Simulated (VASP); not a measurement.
# MnNiO2 (P4/mmm) in VASP: a series of runs

Runs on MnNiO2. Level: PBEsol+D3(BJ)+U. Tasks: single point.

Program: VASP 6.6.1. These are calculated values, not measurements. Logs are shortened: lines on timing, memory, paths and dates and some standing lists are left out, and cuts for length are marked.

## (1) The cell of the first run

The structure is tetragonal, space group P4/mmm (No. 123). The conventional cell has a = 3.094 Å, b = 3.094 Å, c = 4.374 Å, α = 90.00°, β = 90.00°, γ = 90.00°. Within 2.9 Å of Mn (site symmetry 4/mmm) lie 6 O at 2.19 Å. Within 2.9 Å of Ni (site symmetry 4/mmm) lie 6 O at 2.19 Å. Within 2.9 Å of O (site symmetry 4/mmm) lie 2 Mn at 2.19 Å and 4 Ni at 2.19 Å. O (site symmetry 4/mmm) has 2 Ni at 2.19 Å and 4 Mn at 2.19 Å within 2.9 Å.

## (2) Single point, PBEsol+D3(BJ)+U, collinear spin, ferrimagnetic start

The input, INCAR:

```
SYSTEM = MnNiO2
ALGO = Normal
EDIFF = 1E-6
ENCUT = 600
GGA = PS
GGA_COMPAT = .False.
ISIF = 2
ISMEAR = 0
ISPIN = 2
IVDW = 12
LASPH = .True.
LCHARG = .False.
LDAU = .True.
LDAUJ = 0 0 0
LDAUL = 2 2 -1
LDAUPRINT = 1
LDAUTYPE = 2
LDAUU = 6 4.5 0
LMAXMIX = 4
LORBIT = 11
LREAL = .False.
LWAVE = .False.
MAGMOM = 2.8 -1 0 0
NBANDS = 30
NELM = 200
PREC = Accurate
SIGMA = 0.1
```

The input, KPOINTS:

```
k-points
0
Gamma
  7 7 5
  0 0 0
```

The input, POSCAR:

```
MnNiO2
1.0
    3.0944370000      0.0000000000      0.0000000000
    0.0000000000      3.0944370000      0.0000000000
    0.0000000000      0.0000000000      4.3740870000
Mn Ni O
1 1 2
Direct
    0.5000000000      0.5000000000      0.5000000000
    0.0000000000      0.0000000000      0.0000000000
    0.5000000000      0.5000000000      0.0000000000
    0.0000000000      0.0000000000      0.5000000000
```

Potentials or basis: VASP PAW PBE potentials, release 64 (Mn_pv, Ni, O).

Run with:

```sh
$ cat potpaw_PBE.64/Mn_pv/POTCAR potpaw_PBE.64/Ni/POTCAR potpaw_PBE.64/O/POTCAR > POTCAR
$ mpirun -np 1 vasp_std > vasp.out
```

OUTCAR:

```text
SYSTEM = MnNiO2
   EDIFF = 1E-6
   ENCUT = 600
   GGA = PS
   ISIF = 2
   ISMEAR = 0
   ISPIN = 2
   IVDW = 12
   LASPH = .True.
   LORBIT = 11
   LREAL = .False.
   NELM = 200
   PREC = Accurate
 IVDW          = 12

 ion  position               nearest neighbor table
   1  0.500  0.500  0.500-   3 2.19   3 2.19   4 2.19   4 2.19   4 2.19   4 2.19   2 3.09   2 3.09
                             2 3.09   2 3.09   2 3.09   2 3.09   2 3.09   2 3.09
   2  0.000  0.000  0.000-   4 2.19   4 2.19   3 2.19   3 2.19   3 2.19   3 2.19   1 3.09   1 3.09
                             1 3.09   1 3.09   1 3.09   1 3.09   1 3.09   1 3.09
   3  0.500  0.500  0.000-   1 2.19   1 2.19   2 2.19   2 2.19   2 2.19   2 2.19
   4  0.000  0.000  0.500-   2 2.19   2 2.19   1 2.19   1 2.19   1 2.19   1 2.19

  LATTYP: Found a simple tetragonal cell.
 ALAT       =     3.0944370000
 C/A-ratio  =     1.4135324132

  Lattice vectors:

 A1 = (   3.0944370000,   0.0000000000,   0.0000000000)
 A2 = (   0.0000000000,   3.0944370000,   0.0000000000)
 A3 = (   0.0000000000,   0.0000000000,   4.3740870000)

Analysis of symmetry for initial positions (statically):
=====================================================================
 Subroutine PRICEL returns:
 Original cell was already a primitive cell.

 Routine SETGRP: Setting up the symmetry group for a
 simple tetragonal supercell.

 Subroutine GETGRP returns: Found 16 space group operations
 (whereof 16 operations were pure point group operations)
 out of a pool of 16 trial point group operations.

The static configuration has the point symmetry D_4h.

Analysis of symmetry for dynamics (positions and initial velocities):
=====================================================================
 Subroutine PRICEL returns:
 Original cell was already a primitive cell.

 Routine SETGRP: Setting up the symmetry group for a
 simple tetragonal supercell.

 Subroutine GETGRP returns: Found 16 space group operations
 (whereof 16 operations were pure point group operations)
 out of a pool of 16 trial point group operations.

The dynamic configuration has the point symmetry D_4h.

Analysis of structural, dynamic, and magnetic symmetry:
[... 218 lines left out ...]
  o =  0.9733  v =  0.0000 -0.9804 -0.0000  0.1972  0.0000  0.0000  0.0000  0.0000  0.0000  0.0000      0.0000  0.0000  0.0000  0.0000  0.0000  0.0000  0.0000  0.0000  0.0000  0.0000
  o =  0.9733  v =  0.0000  0.1972 -0.0000  0.9804 -0.0000  0.0000  0.0000  0.0000  0.0000  0.0000      0.0000  0.0000  0.0000  0.0000  0.0000  0.0000  0.0000  0.0000  0.0000  0.0000
  o =  0.9745  v =  0.0000  0.0000  0.0000  0.0000  0.0000  0.0000 -0.0000  0.0000 -0.0000  1.0000      0.0000  0.0000  0.0000  0.0000  0.0000  0.0000  0.0000  0.0000  0.0000  0.0000
  o =  1.0115  v =  0.0000  0.0000  0.0000  0.0000  0.0000  1.0000  0.0000  0.0000  0.0000  0.0000      0.0000  0.0000  0.0000  0.0000  0.0000  0.0000  0.0000  0.0000  0.0000  0.0000
  o =  1.0120  v =  0.0000  0.0000  0.0000  0.0000  0.0000  0.0000  0.0000  1.0000 -0.0000 -0.0000      0.0000  0.0000  0.0000  0.0000  0.0000  0.0000  0.0000  0.0000  0.0000  0.0000

 number of electron      34.9999992 magnetization       3.0000427

 Free energy of the ion-electron system (eV)
  ---------------------------------------------------
  ext. energy  EPLUGINS =         0.00000000
  ---------------------------------------------------
  free energy    TOTEN  =       -26.82695895 eV

  energy without entropy =      -26.82643654  energy(sigma->0) =      -26.82669774

 E-fermi :   6.8888     XC(G=0): -12.2060

 val. band max:        6.7681323945   @ k =   0.4286   0.0000   0.4000
 cond. band min:       6.9803192241   @ k =   0.0000   0.0000   0.4000
 fundamental gap:      0.2121868296
 Fermi energy:         6.8888267318

 spin component 1

 k-point     1 :       0.0000    0.0000    0.0000
  band No.  band energies     occupation
      1     -42.3998      1.00000
      2     -42.3771      1.00000
      3     -42.3771      1.00000
      4     -12.4023      1.00000
      5     -11.2950      1.00000
      6       0.6747      1.00000
[... 1529 lines left out ...]
     28      20.6974      0.00000
     29      21.8185      0.00000

 [... further k-points ...]

 [bands above 29 left out]

------------------------ aborting loop because EDIFF is reached ----------------------------------------

 Edisp (eV)   -0.70878

 E8    (eV) :    -0.4341

  FORCE on cell =-STRESS in cart. coord.  units (eV):
  Direction    XX          YY          ZZ          XY          YZ          ZX
  --------------------------------------------------------------------------------------
  -------------------------------------------------------------------------------------
  Total      -2.54117    -2.54117    -2.58737     0.00000     0.00000     0.00000
  in kB     -97.20608   -97.20608   -98.97320     0.00000     0.00000     0.00000
  external pressure =      -97.80 kB  Pullay stress =        0.00 kB

 VOLUME and BASIS-vectors are now :
 -----------------------------------------------------------------------------
  energy-cutoff  :      600.00
  volume of cell :       41.88
      direct lattice vectors                 reciprocal lattice vectors
     3.094437000  0.000000000  0.000000000     0.323160562  0.000000000  0.000000000
     0.000000000  3.094437000  0.000000000     0.000000000  0.323160562  0.000000000
     0.000000000  0.000000000  4.374087000     0.000000000  0.000000000  0.228619138

 POSITION                                       TOTAL-FORCE (eV/Angst)
 -----------------------------------------------------------------------------------
      1.54722      1.54722      2.18704         0.000000      0.000000      0.000000
      0.00000      0.00000      0.00000         0.000000      0.000000      0.000000
      1.54722      1.54722      0.00000         0.000000      0.000000      0.000000
      0.00000      0.00000      2.18704         0.000000      0.000000      0.000000
 -----------------------------------------------------------------------------------
    total drift:                                0.000000      0.000000      0.000000

  FREE ENERGIE OF THE ION-ELECTRON SYSTEM (eV)
  ---------------------------------------------------
  free  energy   TOTEN  =       -27.5357386963 eV

  energy  without entropy=      -27.5352162897  energy(sigma->0) =      -27.53547749

 total charge

# of ion       s       p       d       tot
------------------------------------------
    1        0.218   6.201   4.971  11.390
    2        0.315   0.341   8.139   8.795
    3        1.544   3.407   0.000   4.951
    4        1.544   3.439   0.000   4.984
--------------------------------------------------
tot          3.621  13.389  13.110  30.120

 magnetization (x)

# of ion       s       p       d       tot
------------------------------------------
    1        0.032   0.032   4.612   4.676
    2       -0.013  -0.018  -1.725  -1.756
    3       -0.006  -0.099   0.000  -0.105
    4        0.008  -0.001   0.000   0.007
--------------------------------------------------
tot          0.022  -0.086   2.887   2.822
```

OSZICAR:

```text
N       E                     dE             d eps       ncg     rms          rms(c)
DAV:   1     0.371445743003E+03    0.37145E+03   -0.19091E+04  3656   0.160E+03
DAV:   2     0.908307711413E+01   -0.36236E+03   -0.33358E+03  3674   0.410E+02
[... 19 lines left out ...]
DAV:  22    -0.268277554331E+02   -0.56370E-03   -0.40488E-04  4304   0.559E-01    0.194E-01
DAV:  23    -0.268273663785E+02    0.38905E-03   -0.18368E-04  4202   0.440E-01    0.125E-01
DAV:  24    -0.268269569781E+02    0.40940E-03   -0.60857E-04  4298   0.756E-01    0.383E-02
DAV:  25    -0.268269769087E+02   -0.19931E-04   -0.88566E-05  3816   0.862E-02    0.365E-02
DAV:  26    -0.268269608529E+02    0.16056E-04   -0.23350E-05  4292   0.127E-01    0.200E-02
DAV:  27    -0.268269589850E+02    0.18679E-05   -0.24988E-05  4544   0.129E-01    0.119E-02
DAV:  28    -0.268269589482E+02    0.36826E-07   -0.69708E-06  3984   0.380E-02
   1 F= -.27535739E+02 E0= -.27535477E+02  d E =-.522407E-03  mag=     2.9999
```

stdout:

```text
POSCAR found type information on POSCAR MnNiO
 POSCAR found :  3 types and       4 ions
 scaLAPACK will be used
 -----------------------------------------------------------------------------
|                                                                             |
|                                                                             |
|     You enforced a specific xc type in the INCAR file but a different       |
|     I HOPE YOU KNOW WHAT YOU ARE DOING!                                     |
|                                                                             |
 -----------------------------------------------------------------------------

 LDA part: xc-table for (Slater+PW92), standard interpolation
 POSCAR, INCAR and KPOINTS ok, starting setup
 FFT: planning ... GRIDC
 FFT: planning ... GRID_SOFT
 FFT: planning ... GRID
 WAVECAR not read
 entering main loop
```

Wall time 2.6 min (1 thread of Intel Xeon Platinum 8259CL at 2.50GHz (Skylake/Cascade Lake), shared host); peak memory 0.25 GiB.

Results:

| Quantity | Value |
| --- | --- |
| Free energy | -27.5357 eV |
| Pressure | -9.8 GPa |
| Band gap on the k mesh | 0.21 eV (least direct gap 0.64 eV) |
| Net moment | 3.00 μB per cell |
| Site moments | Mn +4.68; Ni -1.76; O -0.10, +0.01 μB |
| Valence electrons inside the program's atomic spheres | Mn 11.39; Ni 8.79; O 4.95, 4.98 |
| Dispersion energy per atom | -0.177 eV |

Stress tensor (GPa, compression positive):
```
-9.72  0.00  0.00
 0.00 -9.72  0.00
 0.00  0.00 -9.90
```

Eigenvalues of the final occupation matrices:
```csv
site,spin,trace,eigenvalues
site 1 d,1,4.81,0.94 0.94 0.95 0.99 0.99
site 1 d,2,0.18,0.02 0.02 0.02 0.07 0.07
site 2 d,1,3.22,0.15 0.15 0.97 0.97 0.97
site 2 d,2,4.94,0.97 0.97 0.97 1.01 1.01
```

Caveat: the cell stands under tension; semilocal functionals underestimate gaps, and a narrow one can read as zero; the PAW data sets were made with another functional, which shifts forces and pressure a little.

## (3) Single point, PBEsol+D3(BJ)+U, collinear spin, ferrimagnetic start

The input, INCAR:

```
PREC = Accurate ; ENCUT = 600
EDIFF = 1E-6 ; ISMEAR = 0
SIGMA = 0.1 ; LREAL = F
LASPH = T ; NELM = 200
ALGO = Normal ; ISIF = 2
LWAVE = F ; LCHARG = T
ISPIN = 2 ; MAGMOM = 2.8 -1 0 0
LORBIT = 11 ; LMAXMIX = 4
LDAU = T ; LDAUTYPE = 2
LDAUL = 2 2 -1 ; LDAUU = 6 4.5 0
LDAUJ = 0 0 0 ; LDAUPRINT = 1
GGA = PS ; IVDW = 12
LELF = T ; LVHAR = T
NBANDS = 30 ; GGA_COMPAT = F
```

The input, KPOINTS:

```
Automatic mesh
0
Gamma
  7 7 5
```

POSCAR is that of step 2.

Potentials or basis: VASP PAW PBE potentials, release 64 (Mn_pv, Ni, O).

Run with:

```sh
$ cat potpaw_PBE.64/Mn_pv/POTCAR potpaw_PBE.64/Ni/POTCAR potpaw_PBE.64/O/POTCAR > POTCAR
$ mpirun -np 1 vasp_std > vasp.out
```

OUTCAR:

```text
PREC = Accurate
   ENCUT = 600
   EDIFF = 1E-6
   ISMEAR = 0
   LREAL = F
   LASPH = T
   NELM = 200
   ISIF = 2
   ISPIN = 2
   LORBIT = 11
   GGA = PS
   IVDW = 12
 IVDW          = 12

 ion  position               nearest neighbor table
   1  0.500  0.500  0.500-   3 2.19   3 2.19   4 2.19   4 2.19   4 2.19   4 2.19   2 3.09   2 3.09
                             2 3.09   2 3.09   2 3.09   2 3.09   2 3.09   2 3.09
[... 1847 lines left out ...]
  energy-cutoff  :      600.00
  volume of cell :       41.88
      direct lattice vectors                 reciprocal lattice vectors
     3.094437000  0.000000000  0.000000000     0.323160562  0.000000000  0.000000000
     0.000000000  3.094437000  0.000000000     0.000000000  0.323160562  0.000000000
     0.000000000  0.000000000  4.374087000     0.000000000  0.000000000  0.228619138

 POSITION                                       TOTAL-FORCE (eV/Angst)
 -----------------------------------------------------------------------------------
      1.54722      1.54722      2.18704         0.000000      0.000000      0.000000
      0.00000      0.00000      0.00000         0.000000      0.000000      0.000000
      1.54722      1.54722      0.00000         0.000000      0.000000      0.000000
      0.00000      0.00000      2.18704         0.000000      0.000000      0.000000
 -----------------------------------------------------------------------------------
    total drift:                                0.000000      0.000000      0.000000

  FREE ENERGIE OF THE ION-ELECTRON SYSTEM (eV)
  ---------------------------------------------------
  free  energy   TOTEN  =       -27.5357386963 eV

  energy  without entropy=      -27.5352162897  energy(sigma->0) =      -27.53547749

 total charge

# of ion       s       p       d       tot
------------------------------------------
    1        0.218   6.201   4.971  11.390
    2        0.315   0.341   8.139   8.795
    3        1.544   3.407   0.000   4.951
    4        1.544   3.439   0.000   4.984
--------------------------------------------------
tot          3.621  13.389  13.110  30.120

 magnetization (x)

# of ion       s       p       d       tot
------------------------------------------
    1        0.032   0.032   4.612   4.676
    2       -0.013  -0.018  -1.725  -1.756
    3       -0.006  -0.099   0.000  -0.105
    4        0.008  -0.001   0.000   0.007
--------------------------------------------------
tot          0.022  -0.086   2.887   2.822
```

OSZICAR:

```text
N       E                     dE             d eps       ncg     rms          rms(c)
DAV:   1     0.371445743003E+03    0.37145E+03   -0.19091E+04  3656   0.160E+03
DAV:   2     0.908307711413E+01   -0.36236E+03   -0.33358E+03  3674   0.410E+02
[... 19 lines left out ...]
DAV:  22    -0.268277554331E+02   -0.56370E-03   -0.40488E-04  4304   0.559E-01    0.194E-01
DAV:  23    -0.268273663785E+02    0.38905E-03   -0.18368E-04  4202   0.440E-01    0.125E-01
DAV:  24    -0.268269569781E+02    0.40940E-03   -0.60857E-04  4298   0.756E-01    0.383E-02
DAV:  25    -0.268269769087E+02   -0.19931E-04   -0.88566E-05  3816   0.862E-02    0.365E-02
DAV:  26    -0.268269608529E+02    0.16056E-04   -0.23350E-05  4292   0.127E-01    0.200E-02
DAV:  27    -0.268269589850E+02    0.18679E-05   -0.24988E-05  4544   0.129E-01    0.119E-02
DAV:  28    -0.268269589482E+02    0.36826E-07   -0.69708E-06  3984   0.380E-02
   1 F= -.27535739E+02 E0= -.27535477E+02  d E =-.522407E-03  mag=     2.9999
```

Run time: 2.6 min. Hardware: 1 thread of Intel Xeon Platinum 8259CL at 2.50GHz (Skylake/Cascade Lake), shared host; peak memory 0.25 GiB.

Results:

| Item | Value |
| --- | --- |
| Free energy | -27.5357 eV |
| Pressure | -9.8 GPa |
| Band gap on the k mesh | 0.21 eV (least direct gap 0.64 eV) |
| Net moment | 3.00 μB per cell |
| Site moments | Mn +4.68; Ni -1.76; O -0.10, +0.01 μB |
| Valence electrons inside the program's atomic spheres | Mn 11.39; Ni 8.79; O 4.95, 4.98 |
| Dispersion energy per atom | -0.177 eV |

Stress tensor (GPa, compression positive):
```
-9.72  0.00  0.00
 0.00 -9.72  0.00
 0.00  0.00 -9.90
```

Eigenvalues of the final occupation matrices:
```csv
site,spin,trace,eigenvalues
site 1 d,1,4.81,0.94 0.94 0.95 0.99 0.99
site 1 d,2,0.18,0.02 0.02 0.02 0.07 0.07
site 2 d,1,3.22,0.15 0.15 0.97 0.97 0.97
site 2 d,2,4.94,0.97 0.97 0.97 1.01 1.01
```

Caveat: the cell stands under tension; semilocal functionals underestimate gaps, and a narrow one can read as zero; the PAW data sets were made with another functional, which shifts forces and pressure a little. The state reached can hang on the start; a lower one may exist.
